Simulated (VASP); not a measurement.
# AgAu (R-3m) in VASP: relaxation of cell and atoms with PBEsol

Aim: the relaxation of cell and atoms of AgAu with PBEsol.

Everything below comes from runs of VASP 6.6.1. Logs are shortened: lines on timing, memory, paths and dates and some standing lists are left out, and cuts for length are marked.

## Step 1: The cell of the first run

Symmetry: R-3m, No. 166, trigonal system. The conventional cell has a = 2.915 Å, b = 2.915 Å, c = 14.192 Å, α = 90.00°, β = 90.00°, γ = 120.00°. Ag (site symmetry -3m) has 6 Au at 2.90 Å and 6 Ag at 2.92 Å within 3.8 Å. Within 3.8 Å of Au (site symmetry -3m) lie 6 Ag at 2.90 Å and 6 Au at 2.92 Å.

## Step 2: Relaxation of cell and atoms, PBEsol

INCAR reads:

```
SYSTEM = AgAu
  PREC = Accurate
  ENCUT = 600
  EDIFF = 1E-7
  ISMEAR = 0
  SIGMA = 0.1
  LREAL = .False.
  LASPH = .True.
  NELM = 100
  ALGO = Normal
  ISIF = 3
  LWAVE = .False.
  LCHARG = .False.
  GGA = PS
  IBRION = 2
  NSW = 100
  EDIFFG = -0.005
```

KPOINTS reads:

```
regular mesh
0
Gamma
  18 18 18
  0 0 0
```

POSCAR reads:

```
AgAu
1.0
    1.4575878671      0.8415387474      4.7306410783
   -1.4575878671      0.8415387474      4.7306410783
    0.0000000000     -1.6830774949      4.7306410783
Ag Au
1 1
Direct
    0.0000000000      0.0000000000      0.0000000000
    0.5000000000      0.5000000000      0.5000000000
```

Potentials or basis: VASP PAW PBE potentials, release 64 (Ag, Au).

Command:

```sh
> cat potpaw_PBE.64/Ag/POTCAR potpaw_PBE.64/Au/POTCAR > POTCAR
> mpirun -np 1 vasp_std > vasp.out
```

OUTCAR:

```text
SYSTEM = AgAu
   PREC = Accurate
   ENCUT = 600
   EDIFF = 1E-7
   ISMEAR = 0
   LREAL = .False.
   LASPH = .True.
   NELM = 100
   ISIF = 3
   GGA = PS
   IBRION = 2
   NSW = 100
   EDIFFG = -0.005

 ion  position               nearest neighbor table
   1  0.000  0.000  0.000-   2 2.90   2 2.90   2 2.90   2 2.90   2 2.90   2 2.90
   2  0.500  0.500  0.500-   1 2.90   1 2.90   1 2.90   1 2.90   1 2.90   1 2.90

  LATTYP: Found a trigonal (rhomboedric) cell.
 ALAT       =     5.0211268522
 COS(alpha) =     0.8314622864

  Lattice vectors:

 A1 = (   1.4575878671,   0.8415387474,   4.7306410783)
 A2 = (  -1.4575878671,   0.8415387474,   4.7306410783)
 A3 = (   0.0000000000,  -1.6830774949,   4.7306410783)

Analysis of symmetry for initial positions (statically):
=====================================================================
 Subroutine PRICEL returns:
 Original cell was already a primitive cell.

 Routine SETGRP: Setting up the symmetry group for a
 trigonal (rhombohedral) supercell.

 Subroutine GETGRP returns: Found 12 space group operations
 (whereof 12 operations were pure point group operations)
 out of a pool of 12 trial point group operations.

The static configuration has the point symmetry D_3d.

Analysis of symmetry for dynamics (positions and initial velocities):
=====================================================================
 Subroutine PRICEL returns:
 Original cell was already a primitive cell.

 Routine SETGRP: Setting up the symmetry group for a
 trigonal (rhombohedral) supercell.

 Subroutine GETGRP returns: Found 12 space group operations
 (whereof 12 operations were pure point group operations)
 out of a pool of 12 trial point group operations.

The dynamic configuration has the point symmetry D_3d.

 Subroutine INISYM returns: Found 12 space group operations
 (whereof 12 operations are pure point group operations),
 and found     1 'primitive' translations

----------------------------------------------------------------------------------------

                                     Primitive cell

  volume of cell :      34.8161

  direct lattice vectors                    reciprocal lattice vectors
     1.457587867  0.841538747  4.730641078     0.343032493  0.198049902  0.070462613
    -1.457587867  0.841538747  4.730641078    -0.343032493  0.198049902  0.070462613
     0.000000000 -1.683077495  4.730641078     0.000000000 -0.396099804  0.070462613

  length of vectors
     5.021126852  5.021126852  5.021126852     0.402318325  0.402318325  0.402318325

  position of ions in fractional coordinates (direct lattice)
     0.000000000  0.000000000  0.000000000
     0.500000000  0.500000000  0.500000000

  ion indices of the primitive-cell ions
   primitive index   ion index
                 1           1
                 2           2

----------------------------------------------------------------------------------------

 KPOINTS: regular mesh

Automatic generation of k-mesh.
 Grid dimensions read from file:
 generate k-points for:   18   18   18

 Generating k-lattice:

  Cartesian coordinates                     Fractional coordinates (reciprocal lattice)
     0.019057361  0.011002772  0.003914590     0.055555556  0.000000000  0.000000000
    -0.019057361  0.011002772  0.003914590     0.000000000  0.055555556  0.000000000
     0.000000000 -0.022005545  0.003914590     0.000000000  0.000000000  0.055555556

  Length of vectors
     0.022351018  0.022351018  0.022351018

  Shift w.r.t. Gamma in fractional coordinates (k-lattice)
     0.000000000  0.000000000  0.000000000

 Subroutine IBZKPT returns following result:
 ===========================================

 Found    580 irreducible k-points:

 Following reciprocal coordinates:
            Coordinates               Weight
  0.000000  0.000000  0.000000      1.000000
  0.055556 -0.000000 -0.000000      6.000000
  0.111111 -0.000000 -0.000000      6.000000
  0.166667 -0.000000 -0.000000      6.000000
  0.222222  0.000000  0.000000      6.000000
  0.277778  0.000000  0.000000      6.000000
[... 16 lines left out ...]
 -0.277778  0.055556  0.000000     12.000000
 -0.222222  0.055556 -0.000000     12.000000
 [... further k-points ...]
   k-points           NKPTS =    580   k-points in BZ     NKDIM =    580   number of bands    NBANDS=     15
   number of dos      NEDOS =    301   number of ions     NIONS =      2
   total plane-waves  NPLWV =  64000
   dimension x,y,z NGX =    40 NGY =   40 NGZ =   40
   dimension x,y,z NGXF=    80 NGYF=   80 NGZF=   80
   ions per type =               1   1
   NGX,Y,Z   is equivalent  to a cutoff of  13.24, 13.24, 13.24 a.u.
   NGXF,Y,Z  is equivalent  to a cutoff of  26.49, 26.49, 26.49 a.u.
 SYSTEM =  AgAu
   PREC   = accura    normal or accurate (medium, high low for compatibility)
   ISTART =      0    job   : 0-new  1-cont  2-samecut
   ICHARG =      2    charge: 1-file 2-atom 10-const
   ISPIN  =      1    spin polarized calculation?
   LNONCOLLINEAR =      F non collinear calculations
   LSORBIT =      F    spin-orbit coupling
   LASPH  =      T    aspherical Exc in radial PAW
   ENCUT  =  600.0 eV  44.10 Ry    6.64 a.u.  10.03 10.03 10.03*2*pi/ulx,y,z
   NELM   =    100;   NELMIN=  2; NELMDL= -5     # of ELM steps
   EDIFF  = 0.1E-06   stopping-criterion for ELM
   LREAL  =      F    real-space projection
   EDIFFG = -.5E-02   stopping-criterion for IOM
   NSW    =    100    number of steps for IOM
   IBRION =      2    ionic relax: 0-MD 1-quasi-New 2-CG
   NFREE  =      1    steps in history (QN), initial steepest desc. (CG)
   ISIF   =      3    stress and relaxation
   ISYM   =      2    0-nonsym 1-usesym 2-fastsym
   POTIM  = 0.5000    time-step for ionic-motion
   TEBEG  =    0.0;   TEEND  =   0.0 temperature during run
   PSTRESS=    0.0 pullay stress
   NELECT =      22.0000    total number of electrons
   NUPDOWN=      -1.0000    fix difference up-down
   EMIN   =  10.00;   EMAX   =-10.00  energy-range for DOS
   EFERMI =   0.00;   METHOD = LEGACY
   ISMEAR =     0;   SIGMA  =   0.10  broadening in eV -4-tet -1-fermi 0-gaus
   EFERMI_NEDOS =   21; number of points for ismear=-14 and -15
   IALGO  =     38    algorithm
   IMIX   =      4    mixing-type and parameters
     AMIX     =   0.40;   BMIX     =  1.00
     AMIX_MAG =   1.60;   BMIX_MAG =  1.00
  volume/ion in A,a.u.               =      17.41       117.48
  Fermi-wavevector in a.u.,A,eV,Ry     =   1.404825  2.654735 26.851566  1.973534
  Thomas-Fermi vector in A             =   2.527348
   LORBIT       =      0    0 simple, 1 ext, 2 COOP (PROOUT), +10 PAW based schemes
   GGA     = PS    functional components
   LHFCALC =     F    Hartree Fock is set to
   AEXX    =    0.0000 exact exchange contribution
   IVDW    =     0    specifies the selected vdW correction
   LEPSILON=     F    determine dielectric tensor
   LRPA    =     F    only Hartree local field effects (RPA)
 conjugate gradient relaxation of ions
 non-spin polarized calculation
 Gauss-broadening in eV      SIGMA  =   0.10
  energy-cutoff  :      600.00
  volume of cell :       34.82
 maximum number of plane-waves:      1179
   NGX = 21   NGY = 21   NGZ = 21

--------------------------------------- Ionic step        1  -------------------------------------------

 number of electron      22.0000001 magnetization

 Free energy of the ion-electron system (eV)
  ---------------------------------------------------
  ext. energy  EPLUGINS =         0.00000000
  ---------------------------------------------------
  free energy    TOTEN  =        -7.30570282 eV

  energy without entropy =       -7.30368984  energy(sigma->0) =       -7.30469633

------------------------ aborting loop because EDIFF is reached ----------------------------------------

  FORCE on cell =-STRESS in cart. coord.  units (eV):
  Direction    XX          YY          ZZ          XY          YZ          ZX
  --------------------------------------------------------------------------------------
  -------------------------------------------------------------------------------------
  Total       -1.0548278     -1.0548278     -1.0569047      0.0000000      0.0000000     -0.0000000
  in kB      -48.5413698    -48.5413698    -48.6369461      0.0000000      0.0000000     -0.0000000
  external PRESSURE =     -48.5732286 kB  Pullay stress =       0.0000000 kB
[... 165 lines left out ...]
  energy  without entropy=       -7.3233825056  energy(sigma->0) =       -7.32442001

--------------------------------------- Ionic step        6  -------------------------------------------

 number of electron      22.0000001 magnetization

 Free energy of the ion-electron system (eV)
  ---------------------------------------------------
  ext. energy  EPLUGINS =         0.00000000
  ---------------------------------------------------
  free energy    TOTEN  =        -7.32545977 eV

  energy without entropy =       -7.32338724  energy(sigma->0) =       -7.32442351

 E-fermi :   9.0030     XC(G=0): -12.7424

 val. band max:        8.9886067141   @ k =   0.5000   0.4444   0.1111
 cond. band min:       9.0131099855   @ k =  -0.3333   0.1667   0.1111
 fundamental gap:      0.0245032714
 Fermi energy:         9.0030482246

 k-point     1 :       0.0000    0.0000    0.0000
  band No.  band energies     occupation
      1      -0.1866      2.00000
      2       2.1607      2.00000
      3       4.1118      2.00000
      4       4.1118      2.00000
      5       4.2169      2.00000
      6       4.2169      2.00000
      7       4.2272      2.00000
      8       5.4770      2.00000
      9       5.4770      2.00000
     10       6.6281      2.00000
     11       6.6281      2.00000
     12       8.2384      2.00000
     13      12.5371      0.00000
     14      23.3980      0.00000
     15      24.3010      0.00000
[... 397 lines left out ...]
 k-point    24 :      -0.2222    0.0556   -0.0000
  band No.  band energies     occupation
      1       1.5597      2.00000
      2       3.0694      2.00000
      3       3.6427      2.00000
      4       3.7187      2.00000
      5       4.4215      2.00000
      6       4.5173      2.00000
      7       4.6949      2.00000
      8       5.0193      2.00000
      9       5.3096      2.00000
     10       6.0502      2.00000
     11       6.3520      2.00000
     12      11.5807      0.00000
     13      13.5873      0.00000
     14      18.9144      0.00000
     15      21.9590      0.00000

 [... further k-points ...]

------------------------ aborting loop because EDIFF is reached ----------------------------------------

  FORCE on cell =-STRESS in cart. coord.  units (eV):
  Direction    XX          YY          ZZ          XY          YZ          ZX
  --------------------------------------------------------------------------------------
  -------------------------------------------------------------------------------------
  Total       -0.0080578     -0.0080578      0.0050712      0.0000000     -0.0000000      0.0000000
  in kB       -0.3845983     -0.3845983      0.2420468      0.0000000     -0.0000000      0.0000000
  external PRESSURE =      -0.1757166 kB  Pullay stress =       0.0000000 kB
[... 17 lines left out ...]
  FREE ENERGIE OF THE ION-ELECTRON SYSTEM (eV)
  ---------------------------------------------------
  free  energy   TOTEN  =        -7.3254597726 eV

  energy  without entropy=       -7.3233872438  energy(sigma->0) =       -7.32442351

 reached required accuracy - stopping structural energy minimisation
```

Run time: 22 min. Hardware: 1 thread of Intel Xeon 6975P-C (Granite Rapids), shared host; peak memory 0.62 GiB.

Results:

```
Free energy                           : -7.3255 eV
Relaxed volume                        : 16.78 Å³/atom
Relaxed cell                          : a = 4.961 Å, b = 4.961 Å, c = 4.961 Å, α = 33.74°, β = 33.74°, γ = 33.74°
Space group after relaxing (to 0.1 Å) : R-3m (No. 166)
Energy gained by relaxing             : 9.9 meV/atom
Ionic steps                           : 6
Pressure after relaxing               : 0.0 GPa
Band gap on the k mesh                : zero (bands 11 and 12 overlap by 5.85 eV)
```

The path:
```tsv
step	energy change (eV)	largest force (eV/Å)	pressure (GPa)	volume (Å³)
1	0.0000	0.0000	-4.86	34.82
2	0.0072	0.0000	6.74	32.22
3	-0.0198	0.0000	-0.04	33.57
4	-0.0198	0.0000	0.07	33.55
5	-0.0198	0.0000	-0.06	33.58
6	-0.0198	0.0000	-0.02	33.57
```

Final structure:
```
Ag Au
1.0
     1.43985    0.83130    4.67405
    -1.43985    0.83130    4.67405
     0.00000   -1.66260    4.67405
Ag Au
1 1
Direct
  0.00000 0.00000 0.00000
  0.50000 0.50000 0.50000
```

Caveat: the PAW data sets were made with another functional, which shifts forces and pressure a little; spin-orbit coupling is left out, which moves the levels of the heavy elements.

The gap in the log of VASP goes by the Fermi energy; the results here count the filled bands.